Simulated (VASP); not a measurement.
# Band-edge properties of SnSe2, part 6 of 10

Wanted: where the band edges of SnSe2 lie, how heavy the carriers are and how strain moves the gap. The start is a cell from a database of measured crystal structures.

VASP 6.6.1, plane waves and PAW; the level of theory is named at each step.

So far, least gap on mesh and path (eV): step 3 (bands on a dense mesh, PBE) 0.492; step 4 (bands with spin-orbit coupling, PBE, spin-orbit coupling) 0.501; step 6 (bands on the mesh of the strain series, PBE) 0.523; step 8 (bands of the strained cell, strain hydrostatic -0.5 %, PBE) 0.503.

## 10. Bands of the strained cell, strain hydrostatic 0.5 %

Level of this step: PBE; plane waves and PAW (Sn_d, Se) (VASP).

Contents of INCAR:

```
SYSTEM = SnSe2
PREC = Accurate
ENCUT = 400
EDIFF = 1E-06
NELM = 100
ISMEAR = 0
SIGMA = 0.02
LREAL = .FALSE.
ALGO = Normal
GGA = PE
NBANDS = 26
LORBIT = 11
LWAVE = .FALSE.
LCHARG = .FALSE.
KPAR = 4
ISIF = 2
```

Contents of POSCAR:

```
SnSe2
1.0
    3.8300550814      0.0000000000      0.0000000000
   -1.9150275402      3.3169249984      0.0000000000
    0.0000000000      0.0000000000      6.1666800000
Sn Se
1 2
Direct
    0.0000000000      0.0000000000      0.0000000000
    0.3333333330      0.6666666670      0.2596176808
    0.6666666670      0.3333333330      0.7403823192
```

Contents of KPOINTS:

```
Automatic mesh
0
Gamma
8 8 6
0 0 0
```

Contents of KPOINTS_OPT:

```
Line mode
16
Line-mode
Reciprocal
  0.00000000   0.00000000   0.00000000 GAMMA
  0.50000000   0.00000000   0.00000000 M

  0.50000000   0.00000000   0.00000000 M
  0.33333333   0.33333333   0.00000000 K

  0.33333333   0.33333333   0.00000000 K
  0.00000000   0.00000000   0.00000000 GAMMA

  0.00000000   0.00000000   0.00000000 GAMMA
  0.00000000   0.00000000   0.50000000 A

  0.00000000   0.00000000   0.50000000 A
  0.50000000   0.00000000   0.50000000 L

  0.50000000   0.00000000   0.50000000 L
  0.33333333   0.33333333   0.50000000 H

  0.33333333   0.33333333   0.50000000 H
  0.00000000   0.00000000   0.50000000 A

  0.50000000   0.00000000   0.50000000 L
  0.50000000   0.00000000   0.00000000 M

  0.33333333   0.33333333   0.00000000 K
  0.33333333   0.33333333   0.50000000 H
```

The projector-augmented-wave data sets are Sn_d and Se (PBE family, release 64).

Launch:

```console
> mpirun -np 4 vasp_std
```

The program printed:

```text
[... set-up lines as in an earlier step ...]
 entering main loop
       N       E                     dE             d eps       ncg     rms          rms(c)
DAV:   1     0.185714262552E+03    0.18571E+03   -0.98679E+03  2790   0.965E+02
DAV:   2     0.103886733937E+02   -0.17533E+03   -0.16502E+03  2796   0.298E+02
DAV:   3    -0.113894289999E+02   -0.21778E+02   -0.21479E+02  3186   0.886E+01
DAV:   4    -0.120613588635E+02   -0.67193E+00   -0.67124E+00  3126   0.168E+01
[...]
DAV:  10    -0.118223582095E+02   -0.17485E-04   -0.12160E-04  3186   0.587E-02    0.291E-02
DAV:  11    -0.118223829357E+02   -0.24726E-04   -0.31644E-05  2828   0.282E-02    0.790E-03
DAV:  12    -0.118223834431E+02   -0.50745E-06   -0.11219E-06  2734   0.543E-03
   1 F= -.11822383E+02 E0= -.11822383E+02  d E =-.890455E-29
 Start KPOINTS_OPT (optional k-point list driver)
k-point batch [1-50\144]
       N       E                     dE             ncg
DAV:   1     0.449688085406E+03   -0.23622E+05     2792
DAV:   2    -0.825963365992E+04   -0.87093E+04     2810
DAV:   3    -0.934613161252E+04   -0.10865E+04     3176
DAV:   4    -0.938038182209E+04   -0.34250E+02     3112
DAV:   5    -0.938118955414E+04   -0.80773E+00     3604
DAV:   6    -0.938120980142E+04   -0.20247E-01     3200
DAV:   7    -0.938121083970E+04   -0.10383E-02     3948
DAV:   8    -0.938121084804E+04   -0.83386E-05     2630
DAV:   9    -0.938121084845E+04   -0.40625E-06     2228
[...]
k-point batch [101-144\144]
       N       E                     dE             ncg
DAV:   1     0.532800770051E+04   -0.29403E+05     2460
DAV:   2    -0.245627576825E+04   -0.77843E+04     2482
DAV:   3    -0.343123096219E+04   -0.97496E+03     2822
DAV:   4    -0.346169963718E+04   -0.30469E+02     2752
DAV:   5    -0.346241549776E+04   -0.71586E+00     3186
DAV:   6    -0.346243513080E+04   -0.19633E-01     2884
DAV:   7    -0.346243607786E+04   -0.94707E-03     3508
DAV:   8    -0.346243608479E+04   -0.69261E-05     2312
DAV:   9    -0.346243608505E+04   -0.26309E-06     2122
```

Run time: 33 s. Hardware: 4 MPI ranks of AMD EPYC 9R45, shared host; peak memory 0.91 GiB; 1.7 min of CPU time.

From OUTCAR (step 10):

```text
  Total        1.0977733      1.0977733      0.8169166      0.0000000      0.0000000     -0.0000000
  in kB       22.4507663     22.4507663     16.7069138      0.0000000      0.0000000     -0.0000000
  external PRESSURE =      20.5361488 kB  Pullay stress =       0.0000000 kB

 POSITION                                       TOTAL-FORCE (eV/Angst)
 -----------------------------------------------------------------------------------
      0.00000      0.00000      0.00000        -0.000000      0.000000     -0.000000
     -0.00000      2.21128      1.60098         0.000000      0.000000     -0.000205
      1.91503      1.10564      4.56570        -0.000000      0.000000      0.000205
 -----------------------------------------------------------------------------------
    total drift:                                0.000000      0.000000      0.000000

  FREE ENERGIE OF THE ION-ELECTRON SYSTEM (eV)
  ---------------------------------------------------
  free  energy   TOTEN  =       -11.8223834431 eV

  energy  without entropy=      -11.8223834431  energy(sigma->0) =      -11.82238344

[... 2 parts as in an earlier step ...]

[... 1 further part left out ...]
[key lines of the parts left out:]
E-fermi :   4.1895
```

The run ends at a pressure of 2.05 GPa, with forces up to 2.0e-4 eV/Å.

## 11. Strained cell, atoms relaxed, strain along x -0.5 %

INCAR: that of step 10 with these lines changed.

```diff
@@ -10,3 +10,3 @@
 GGA = PE
-NBANDS = 26
+NBANDS = 19
 LORBIT = 11
@@ -15,2 +15,5 @@
 KPAR = 4
+IBRION = 2
+NSW = 30
 ISIF = 2
+EDIFFG = -0.003
```

Contents of POSCAR:

```
SnSe2
1.0
    3.7919450806      0.0000000000      0.0000000000
   -1.8959725398      3.3004228840      0.0000000000
    0.0000000000      0.0000000000      6.1360000000
Sn Se
1 2
Direct
    0.0000000000      0.0000000000      0.0000000000
    0.3333333330      0.6666666670      0.2616983547
    0.6666666670      0.3333333330      0.7383016453
```

KPOINTS is that of step 10.

Launch:

```console
> mpirun -np 4 vasp_std
```

The program printed:

```text
[... set-up lines as in an earlier step ...]
 entering main loop
       N       E                     dE             d eps       ncg     rms          rms(c)
DAV:   1     0.182857981998E+03    0.18286E+03   -0.10729E+04  4394   0.131E+03
DAV:   2     0.794082148488E+01   -0.17492E+03   -0.16961E+03  4682   0.342E+02
DAV:   3    -0.114142349074E+02   -0.19355E+02   -0.18826E+02  5345   0.107E+02
DAV:   4    -0.120351651134E+02   -0.62093E+00   -0.61985E+00  5107   0.203E+01
[...]
DAV:  10    -0.117966340459E+02   -0.86092E-05   -0.11814E-04  5435   0.748E-02    0.338E-02
DAV:  11    -0.117966629039E+02   -0.28858E-04   -0.46176E-05  4569   0.385E-02    0.788E-03
DAV:  12    -0.117966629834E+02   -0.79520E-07   -0.20439E-06  4482   0.115E-02
   1 F= -.11796663E+02 E0= -.11796663E+02  d E =-.117967E+02
[...]
2 F= -.11796712E+02 E0= -.11796712E+02  d E =-.488889E-04
[...]
3 F= -.11796731E+02 E0= -.11796731E+02  d E =-.677717E-04
[...]
4 F= -.11796730E+02 E0= -.11796730E+02  d E =-.671179E-04
[...]
5 F= -.11796731E+02 E0= -.11796731E+02  d E =-.893937E-06
 trial-energy change:   -0.000001  1 .order   -0.000001   -0.000001   -0.000001
 step:   4.3203(harm=  4.3203)  dis= 0.00065  next Energy=   -11.796732 (dE=-0.199E-05)
 reached required accuracy - stopping structural energy minimisation
```

Elapsed: 36 s, on 4 MPI ranks; peak memory 0.93 GiB.

Parts of OUTCAR (step 11):

```text
  Total        1.7194430      1.5278616      0.9956684      0.0000000     -0.0105934     -0.0000000
  in kB       35.8741312     31.8770129     20.7734352      0.0000000     -0.2210188     -0.0000000
  external PRESSURE =      29.5081931 kB  Pullay stress =       0.0000000 kB

 POSITION                                       TOTAL-FORCE (eV/Angst)
 -----------------------------------------------------------------------------------
      0.00000      0.00000      0.00000         0.000000      0.000000      0.000000
     -0.00000      2.19951      1.60841        -0.000000     -0.002133     -0.000654
      1.89597      1.10091      4.52759         0.000000      0.002133      0.000654
 -----------------------------------------------------------------------------------
    total drift:                               -0.000000      0.000000      0.000000

  FREE ENERGIE OF THE ION-ELECTRON SYSTEM (eV)
  ---------------------------------------------------
  free  energy   TOTEN  =       -11.7967309953 eV

  energy  without entropy=      -11.7967309953  energy(sigma->0) =      -11.79673100

[... 1 part as in an earlier step ...]

[... 3 further parts left out ...]
[key lines of the parts left out:]
E-fermi :   4.4311
```

The run keeps the 4 symmetry operations of its start, so it cannot find a distortion of lower symmetry.

Hardly anything moved in the relaxation; the energy changed by under 0.2 meV an atom.

## 12. Bands of the strained cell, strain along x -0.5 %

INCAR: that of step 11 with these lines changed.

```diff
@@ -10,3 +10,3 @@
 GGA = PE
-NBANDS = 19
+NBANDS = 26
 LORBIT = 11
@@ -15,5 +15,2 @@
 KPAR = 4
-IBRION = 2
-NSW = 30
 ISIF = 2
-EDIFFG = -0.003
```

Contents of POSCAR:

```
SnSe2
1.0
    3.7919450806      0.0000000000      0.0000000000
   -1.8959725398      3.3004228840      0.0000000000
    0.0000000000      0.0000000000      6.1360000000
Sn Se
1 2
Direct
    0.0000000000      0.0000000000      0.0000000000
    0.3332163308      0.6664326626      0.2621261475
    0.6667836692      0.3335673374      0.7378738525
```

KPOINTS is that of step 11.

Contents of KPOINTS_OPT:

```
Line mode
16
Line-mode
Reciprocal
  0.00000000   0.00000000   0.00000000 GAMMA
 -0.66500417   0.33250208   0.00000000 X

 -0.66500417   0.33250208   0.00000000 X
 -0.50000000   0.00000000   0.00000000 S

 -0.50000000   0.00000000   0.00000000 S
 -0.50000000   0.00000000   0.50000000 R

 -0.50000000   0.00000000   0.50000000 R
 -0.66500417   0.33250208   0.50000000 A

 -0.66500417   0.33250208   0.50000000 A
  0.00000000   0.00000000   0.50000000 Z

  0.00000000   0.00000000   0.50000000 Z
  0.00000000   0.00000000   0.00000000 GAMMA

  0.00000000   0.00000000   0.00000000 GAMMA
  0.00000000  -0.50000000   0.00000000 Y

  0.00000000  -0.50000000   0.00000000 Y
 -0.33499583  -0.33250208   0.00000000 X1

 -0.33499583  -0.33250208   0.00000000 X1
 -0.33499583  -0.33250208   0.50000000 A1

 -0.33499583  -0.33250208   0.50000000 A1
  0.00000000  -0.50000000   0.50000000 T

  0.00000000  -0.50000000   0.50000000 T
  0.00000000  -0.50000000   0.00000000 Y

  0.00000000   0.00000000   0.50000000 Z
  0.00000000  -0.50000000   0.50000000 T
```

Launch:

```console
> mpirun -np 4 vasp_std
```

The program printed:

```text
[... set-up lines as in an earlier step ...]
 entering main loop
       N       E                     dE             d eps       ncg     rms          rms(c)
DAV:   1     0.189735708658E+03    0.18974E+03   -0.99961E+03  6350   0.957E+02
DAV:   2     0.113764447705E+02   -0.17836E+03   -0.16713E+03  6250   0.304E+02
DAV:   3    -0.113122722075E+02   -0.22689E+02   -0.22344E+02  7334   0.901E+01
DAV:   4    -0.120324634468E+02   -0.72019E+00   -0.71936E+00  7154   0.173E+01
[...]
DAV:  10    -0.117967055101E+02   -0.11953E-04   -0.11763E-04  7272   0.582E-02    0.298E-02
DAV:  11    -0.117967298558E+02   -0.24346E-04   -0.31790E-05  6458   0.290E-02    0.690E-03
DAV:  12    -0.117967304055E+02   -0.54967E-06   -0.10132E-06  6026   0.558E-03
   1 F= -.11796730E+02 E0= -.11796730E+02  d E =-.109551E-33
 Start KPOINTS_OPT (optional k-point list driver)
k-point batch [1-114\192]
       N       E                     dE             ncg
DAV:   1     0.181411993594E+04   -0.59815E+05     6322
DAV:   2    -0.182086716202E+05   -0.20023E+05     6388
DAV:   3    -0.207201764192E+05   -0.25115E+04     7254
DAV:   4    -0.207980494671E+05   -0.77873E+02     7218
[...]
DAV:   8    -0.207998692553E+05   -0.19224E-04     5914
DAV:   9    -0.207998692563E+05   -0.10201E-05     5438
DAV:  10    -0.207998692565E+05   -0.25228E-06     4504
k-point batch [115-192\192]
       N       E                     dE             ncg
DAV:   1     0.105305211515E+05   -0.54759E+05     4348
DAV:   2    -0.318367729009E+04   -0.13714E+05     4346
DAV:   3    -0.486744857350E+04   -0.16838E+04     5038
DAV:   4    -0.491898977981E+04   -0.51541E+02     4836
DAV:   5    -0.492019730789E+04   -0.12075E+01     5716
DAV:   6    -0.492022820999E+04   -0.30902E-01     5068
DAV:   7    -0.492022997606E+04   -0.17661E-02     6236
DAV:   8    -0.492022998781E+04   -0.11744E-04     4060
DAV:   9    -0.492022998837E+04   -0.56588E-06     3606
```

Run time: 54 s. Hardware: 4 MPI ranks; peak memory 1.3 GiB; 2.8 min of CPU time.

OUTCAR, selected parts (step 12):

```text
  Total        1.7234412      1.5324293      0.9991800      0.0000000     -0.0102506     -0.0000000
  in kB       35.9575491     31.9723118     20.8467016      0.0000000     -0.2138656     -0.0000000
  external PRESSURE =      29.5921875 kB  Pullay stress =       0.0000000 kB

 POSITION                                       TOTAL-FORCE (eV/Angst)
 -----------------------------------------------------------------------------------
      0.00000      0.00000      0.00000        -0.000000      0.000000      0.000000
     -0.00000      2.19951      1.60841        -0.000000     -0.002211     -0.000842
      1.89597      1.10091      4.52759         0.000000      0.002211      0.000842
 -----------------------------------------------------------------------------------
    total drift:                               -0.000000      0.000000      0.000000

  FREE ENERGIE OF THE ION-ELECTRON SYSTEM (eV)
  ---------------------------------------------------
  free  energy   TOTEN  =       -11.7967304055 eV

  energy  without entropy=      -11.7967304055  energy(sigma->0) =      -11.79673041

[... 1 part as in an earlier step ...]

[... 2 further parts left out ...]
[key lines of the parts left out:]
E-fermi :   4.4652
```

The run ends at a pressure of 2.96 GPa, with forces up to 0.0024 eV/Å.

## 13. Strained cell, atoms relaxed, strain along x 0.5 %

INCAR: that of step 12 with these lines changed.

```diff
@@ -10,3 +10,3 @@
 GGA = PE
-NBANDS = 26
+NBANDS = 19
 LORBIT = 11
@@ -15,2 +15,5 @@
 KPAR = 4
+IBRION = 2
+NSW = 30
 ISIF = 2
+EDIFFG = -0.003
```

Contents of POSCAR:

```
SnSe2
1.0
    3.8300550814      0.0000000000      0.0000000000
   -1.9150275402      3.3004228840      0.0000000000
    0.0000000000      0.0000000000      6.1360000000
Sn Se
1 2
Direct
    0.0000000000      0.0000000000      0.0000000000
    0.3333333330      0.6666666670      0.2616983547
    0.6666666670      0.3333333330      0.7383016453
```

KPOINTS is that of step 12.

Launch:

```console
> mpirun -np 4 vasp_std
```

The program printed:

```text
[... set-up lines as in an earlier step ...]
 entering main loop
       N       E                     dE             d eps       ncg     rms          rms(c)
DAV:   1     0.181424220249E+03    0.18142E+03   -0.10634E+04  4402   0.130E+03
DAV:   2     0.769898981725E+01   -0.17373E+03   -0.16829E+03  4698   0.336E+02
DAV:   3    -0.114386447879E+02   -0.19138E+02   -0.18592E+02  5348   0.106E+02
DAV:   4    -0.120499682586E+02   -0.61132E+00   -0.61041E+00  5093   0.203E+01
[...]
DAV:  10    -0.118114743708E+02   -0.10146E-04   -0.12019E-04  5483   0.750E-02    0.334E-02
DAV:  11    -0.118115037874E+02   -0.29417E-04   -0.46360E-05  4518   0.385E-02    0.810E-03
DAV:  12    -0.118115038367E+02   -0.49291E-07   -0.21957E-06  4520   0.119E-02
   1 F= -.11811504E+02 E0= -.11811504E+02  d E =-.118115E+02
[...]
N       E                     dE             d eps       ncg     rms          rms(c)
DAV:   1    -0.118115517253E+02   -0.47938E-04   -0.30775E-03  4362   0.233E-01    0.170E-02
DAV:   2    -0.118115636175E+02   -0.11892E-04   -0.13226E-04  4954   0.574E-02    0.531E-03
DAV:   3    -0.118115638850E+02   -0.26748E-06   -0.14021E-06  4096   0.856E-03
   2 F= -.11811564E+02 E0= -.11811564E+02  d E =-.600483E-04
 trial-energy change:   -0.000060  1 .order   -0.000059   -0.000077   -0.000041
 step:   2.1631(harm=  2.1631)  dis= 0.00290  next Energy=   -11.811587 (dE=-0.832E-04)
[...]
N       E                     dE             d eps       ncg     rms          rms(c)
DAV:   1    -0.118115731803E+02   -0.95628E-05   -0.41724E-03  4374   0.270E-01    0.184E-02
DAV:   2    -0.118115892138E+02   -0.16033E-04   -0.17955E-04  4976   0.668E-02    0.579E-03
DAV:   3    -0.118115894507E+02   -0.23698E-06   -0.19644E-06  4753   0.997E-03
   3 F= -.11811589E+02 E0= -.11811589E+02  d E =-.856140E-04
[...]
reached required accuracy - stopping structural energy minimisation
```

The job ended after 29 s (4 MPI ranks; peak memory 0.94 GiB; 88 s of CPU time).

OUTCAR, selected parts (step 13):

```text
  Total        1.2094692      1.3944198      0.9284868      0.0000000      0.0111494      0.0000000
  in kB       24.9830483     28.8034268     19.1790170      0.0000000      0.2303036      0.0000000
  external PRESSURE =      24.3218307 kB  Pullay stress =       0.0000000 kB

 POSITION                                       TOTAL-FORCE (eV/Angst)
 -----------------------------------------------------------------------------------
      0.00000      0.00000      0.00000        -0.000000      0.000000      0.000000
     -0.00000      2.20078      1.60288         0.000000      0.002850      0.000242
      1.91503      1.09964      4.53312        -0.000000     -0.002850     -0.000242
 -----------------------------------------------------------------------------------
    total drift:                                0.000000      0.000000      0.000000

  FREE ENERGIE OF THE ION-ELECTRON SYSTEM (eV)
  ---------------------------------------------------
  free  energy   TOTEN  =       -11.8115894507 eV

  energy  without entropy=      -11.8115894507  energy(sigma->0) =      -11.81158945

[... 2 parts as in an earlier step ...]

[... 2 further parts left out ...]
[key lines of the parts left out:]
E-fermi :   4.3052
```

No atom moved by 0.005 Å in the relaxation.

[end of part 6 of 10]

[Lines on the potential files, build, host, timing and source positions are cut from VASP's logs without a mark.]

[Logs are printed without paths, hosts, clocks, repeated set-up lines and the standing remarks that a program may print on its own settings, such as how far it seeks lower states.]

[Hosts, paths, dates, database ids (printed as entryN), source tags and the programs' standing remarks are cut or masked in the printed files.]

[In band tables of VASP the shares of atoms and orbitals are scaled to a sum of 1 inside the atoms' spheres.]
